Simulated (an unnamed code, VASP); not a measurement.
# In2O3 (R-3c) in two plane-wave programs

Wanted: the spread between two codes on one cell, functional and k mesh. The cell is taken from a series of runs on this material, whose earlier steps may have relaxed, scaled, displaced or heated it; both programs get it as it stands.

Program: the unnamed code. Level of theory: plane waves, with VASP 6.6.1 beside it; HSE06. Results are calculated unless marked as measured.

## 1. The starting structure

Symmetry: R-3c, No. 167, trigonal system. Conventional cell: a = 5.509 Å, b = 5.509 Å, c = 14.563 Å, α = 90.00°, β = 90.00°, γ = 120.00°. In has 6 O at 2.13 to 2.26 Å nearest. Nearest to O lie 4 In at 2.13 to 2.26 Å. Farther neighbours and most contacts between anions are not listed.

As a file:

```cif
data_structure
_symmetry_space_group_name_H-M 'R-3c:H'
_symmetry_Int_Tables_number 167
_cell_length_a 5.5087
_cell_length_b 5.5087
_cell_length_c 14.5635
_cell_angle_alpha 90.000
_cell_angle_beta 90.000
_cell_angle_gamma 120.000
_cell_volume 382.73
loop_
_atom_site_label
_atom_site_type_symbol
_atom_site_symmetry_multiplicity
_atom_site_Wyckoff_symbol
_atom_site_fract_x
_atom_site_fract_y
_atom_site_fract_z
_atom_site_occupancy
In1 In 12 c 0.33333 0.66667 0.30991 1
O1 O 18 e 0.96412 0.63078 0.08333 1
```

## 2. VASP: single point, HSE06

A single point takes one fixed geometry, so differences don't come from the geometry; what else differs is listed under the comparison.

Lines of VASP's logs that name or quote its potential files are left out.

The run reads the wave functions of an earlier VASP run, which isn't shown here.

The input, INCAR:

```
SYSTEM = In2O3
PREC = Accurate
ENCUT = 520
EDIFF = 1E-06
NELM = 100
ISMEAR = 0
SIGMA = 0.01
LREAL = .FALSE.
ALGO = Normal
LHFCALC = .TRUE.
AEXX = 0.25
GGA = PE
HFSCREEN = 0.208
LASPH = .TRUE.
NBANDS = 54
PRECFOCK = Fast
LORBIT = 11
LWAVE = .FALSE.
LCHARG = .FALSE.
ISIF = 2
```

The input, POSCAR:

```
In2O3
1.0
    2.7543478191      1.5902234714      4.8544962109
   -2.7543478183      1.5902234729      4.8544962100
    0.0000000017     -3.1804468901      4.8544962291
In O
4 6
Direct
    0.6432400000      0.6432400000      0.6432400000
    0.8567600000      0.8567600000      0.8567600000
    0.3567600000      0.3567600000      0.3567600000
    0.1432400000      0.1432400000      0.1432400000
    0.0474500000      0.7500000000      0.4525500000
    0.7500000000      0.4525500000      0.0474500000
    0.4525500000      0.0474500000      0.7500000000
    0.9525500000      0.2500000000      0.5474500000
    0.5474500000      0.9525500000      0.2500000000
    0.2500000000      0.5474500000      0.9525500000
```

The input, KPOINTS:

```
Automatic mesh
0
Gamma
2 2 2
0 0 0
```

Potentials, in the order of the species: In_d and O (PBE family, release 64).

Run with:

```
$ export OMP_NUM_THREADS=3
$ mpirun -np 1 vasp_std
```

Numbers of over 12 decimals in the logs are rounded to 6 here.

Log:

```text
[banner, memory and clock lines left out]
running    1 mpi-ranks, on    1 nodes
 distrk:  each k-point on    1 cores,    1 groups
 distr:  one band on    1 cores,    1 groups
 Offloading initialized ...    1 GPUs detected
 POSCAR found type information on POSCAR InO
 POSCAR found :  2 types and      10 ions
 LDA part: xc-table for (Slater+PW92), standard interpolation
 found WAVECAR, reading the header
 POSCAR, INCAR and KPOINTS ok, starting setup
 FFT: planning ... GRIDC
 FFT: planning ... GRID_SOFT
 FFT: planning ... GRID
 reading WAVECAR
 the WAVECAR file was read successfully
 initial charge from wavefunction
 entering main loop
       N       E                     dE             d eps       ncg     rms          rms(c)
DAV:   1    -0.699241652333E+02   -0.69924E+02   -0.20954E+00   560   0.104E+01    0.520E+00
DAV:   2    -0.699609644311E+02   -0.36799E-01   -0.17673E-01   522   0.211E+00    0.673E+00
DAV:   3    -0.699529332952E+02    0.80311E-02   -0.21383E-02   656   0.827E-01    0.562E+00
DAV:   4    -0.699514924256E+02    0.14409E-02   -0.34722E-03   584   0.438E-01    0.346E+00
DAV:   5    -0.699508235742E+02    0.66885E-03   -0.42886E-04   624   0.215E-01    0.209E+00
DAV:   6    -0.699506203758E+02    0.20320E-03   -0.16909E-04   532   0.998E-02    0.126E+00
DAV:   7    -0.699505586793E+02    0.61696E-04   -0.28823E-05   592   0.455E-02    0.778E-01
DAV:   8    -0.699505400649E+02    0.18614E-04   -0.11838E-05   564   0.283E-02    0.471E-01
DAV:   9    -0.699505359048E+02    0.41600E-05   -0.46066E-06   448   0.166E-02    0.284E-01
DAV:  10    -0.699505352066E+02    0.69824E-06   -0.14282E-06   324   0.958E-03
   1 F= -.69950535E+02 E0= -.69950535E+02  d E =-.556671E-37
```

From OUTCAR (step 2):

```text
ion  position               nearest neighbor table
   1  0.643  0.643  0.643-  10 2.13   8 2.13   9 2.13   5 2.26   7 2.26   6 2.26   2 3.11   3 3.25
                             3 3.25   3 3.25   2 3.63   2 3.63   2 3.63   4 4.00   4 4.00   4 4.00
   2  0.857  0.857  0.857-   9 2.13   8 2.13  10 2.13   5 2.26   6 2.26   7 2.26   1 3.11   4 3.25
                             4 3.25   4 3.25   1 3.63   1 3.63   1 3.63   3 4.00   3 4.00   3 4.00
   3  0.357  0.357  0.357-   6 2.13   5 2.13   7 2.13   8 2.26   9 2.26  10 2.26   4 3.11   1 3.25
                             1 3.25   1 3.25   4 3.63   4 3.63   4 3.63   2 4.00   2 4.00   2 4.00
   4  0.143  0.143  0.143-   7 2.13   5 2.13   6 2.13   8 2.26  10 2.26   9 2.26   3 3.11   2 3.25
                             2 3.25   2 3.25   3 3.63   3 3.63   3 3.63   1 4.00   1 4.00   1 4.00
   5  0.047  0.750  0.453-   3 2.13   4 2.13   2 2.26   1 2.26
   6  0.750  0.453  0.047-   3 2.13   4 2.13   2 2.26   1 2.26
   7  0.453  0.047  0.750-   4 2.13   3 2.13   1 2.26   2 2.26
   8  0.953  0.250  0.547-   1 2.13   2 2.13   4 2.26   3 2.26
   9  0.547  0.953  0.250-   2 2.13   1 2.13   3 2.26   4 2.26
  10  0.250  0.547  0.953-   1 2.13   2 2.13   4 2.26   3 2.26

  LATTYP: Found a trigonal (rhomboedric) cell.
 ALAT       =     5.8035658048
 COS(alpha) =     0.5495176982

 Subroutine GETGRP returns: Found 12 space group operations
 (whereof  6 operations were pure point group operations)

The static configuration has the point symmetry S_6 .
 The point group associated with its full space group is D_3d.

 Found      4 irreducible k-points:

   k-points           NKPTS =      4   k-points in BZ     NKDIM =      8   number of bands    NBANDS=     54

   dimension x,y,z NGX =    48 NGY =   48 NGZ =   48
   dimension x,y,z NGXF=    96 NGYF=   96 NGZF=   96

   ENCUT  =  520.0 eV  38.22 Ry    6.18 a.u.  10.79 10.79 10.79*2*pi/ulx,y,z

   NELECT =      88.0000    total number of electrons

 k-points in reciprocal lattice and weights: Automatic mesh
   0.00000000  0.00000000  0.00000000       0.125
   0.50000000  0.00000000  0.00000000       0.375
   0.50000000  0.50000000  0.00000000       0.375
   0.50000000  0.50000000  0.50000000       0.125

  exchange ACFDT corr.  =         0.00000000  see jH, gK, PRB 81, 115126

 average (electrostatic) potential at core
       1 -87.0472       2 -87.0472       3 -87.0472       4 -87.0472       5 -61.6284
       6 -61.6284       7 -61.6284       8 -61.6284       9 -61.6284      10 -61.6284

 E-fermi :   4.4309

 k-point     1 :       0.0000    0.0000    0.0000
  band No.  band energies     occupation
    ...
     40       3.8920      2.00000
     41       4.0961      2.00000
     42       4.0961      2.00000
     43       4.3419      2.00000
     44       4.3419      2.00000
     45       7.1170      0.00000
     46      11.5933      0.00000
     47      12.4282      0.00000
     48      13.5342      0.00000
     49      15.3053      0.00000
    ...

 k-point     2 :       0.5000    0.0000    0.0000
  band No.  band energies     occupation
    ...
     40       3.3778      2.00000
     41       3.6247      2.00000
     42       3.6247      2.00000
     43       4.2800      2.00000
     44       4.2800      2.00000
     45      10.9548      0.00000
     46      10.9549      0.00000
     47      11.9860      0.00000
     48      11.9860      0.00000
     49      14.5474      0.00000
    ...

 k-point     3 :       0.5000    0.5000    0.0000
  band No.  band energies     occupation
    ...
     40       3.4666      2.00000
     41       3.7608      2.00000
     42       4.0533      2.00000
     43       4.2979      2.00000
     44       4.3166      2.00000
     45      11.2166      0.00000
     46      11.5734      0.00000
     47      12.6656      0.00000
     48      12.7259      0.00000
     49      13.3716      0.00000
    ...

  Total       -0.7054697     -0.7054697     -0.3485902      0.0000000      0.0000000     -0.0000000
  in kB       -8.8596507     -8.8596507     -4.3777748      0.0000000      0.0000000     -0.0000000
  external PRESSURE =      -7.3656920 kB  Pullay stress =       0.0000000 kB

  energy-cutoff  :      520.00
  volume of cell :      127.58
      direct lattice vectors                 reciprocal lattice vectors
     2.754347819  1.590223471  4.854496211     0.181531177  0.104807074  0.068664866
    -2.754347818  1.590223473  4.854496210    -0.181531176  0.104807074  0.068664866
     0.000000002 -3.180446890  4.854496229    -0.000000000 -0.209614147  0.068664867

 POSITION                                       TOTAL-FORCE (eV/Angst)
 -----------------------------------------------------------------------------------
      0.00000      0.00000      9.36782        -0.000000     -0.000000     -0.009791
      0.00000      0.00000     12.47741         0.000000      0.000000      0.009791
      0.00000      0.00000      5.19567         0.000000      0.000000      0.009791
      0.00000      0.00000      2.08607        -0.000000     -0.000000     -0.009791
     -1.93507     -0.17119      6.06812         0.002168      0.003754     -0.000000
      0.81928      1.76141      6.06812         0.002168     -0.003754      0.000000
      1.11579     -1.59022      6.06812        -0.004335      0.000000     -0.000000
      1.93507      0.17119      8.49537        -0.002168     -0.003754      0.000000
     -1.11579      1.59022      8.49537         0.004335     -0.000000      0.000000
     -0.81928     -1.76141      8.49537        -0.002168      0.003754     -0.000000
 -----------------------------------------------------------------------------------
    total drift:                               -0.000013      0.000010     -0.000005

  FREE ENERGIE OF THE ION-ELECTRON SYSTEM (eV)
  ---------------------------------------------------
  free  energy   TOTEN  =       -69.9505352066 eV

  energy  without entropy=      -69.9505352066  energy(sigma->0) =      -69.95053521

 total charge
# of ion       s       p       d       tot
------------------------------------------
    1        0.617   0.647  10.079  11.343
    2        0.617   0.647  10.079  11.343
    3        0.617   0.647  10.079  11.343
    4        0.617   0.647  10.079  11.343
    5        1.561   3.487   0.000   5.049
    6        1.561   3.487   0.000   5.049
    7        1.561   3.487   0.000   5.049
    8        1.561   3.487   0.000   5.049
    9        1.561   3.487   0.000   5.049
   10        1.561   3.487   0.000   5.049
--------------------------------------------------
tot         11.835  23.512  40.317  75.665

[... 1 further part left out ...]
```

The run ends at a pressure of -0.74 GPa, with forces up to 0.0098 eV/Å.

(Part 1 of 2 ends here.)

[Lines on the potential files, build, host, timing and source positions are cut from VASP's logs without a mark.]

[Logs are printed without paths, hosts, clocks, repeated set-up lines and the standing remarks that a program may print on its own settings, such as how far it seeks lower states.]

[Hosts, paths, dates, database ids (printed as entryN), source tags and the programs' standing remarks are cut or masked in the printed files.]

[VASP runs that did not converge can be left out without a line of their own.]
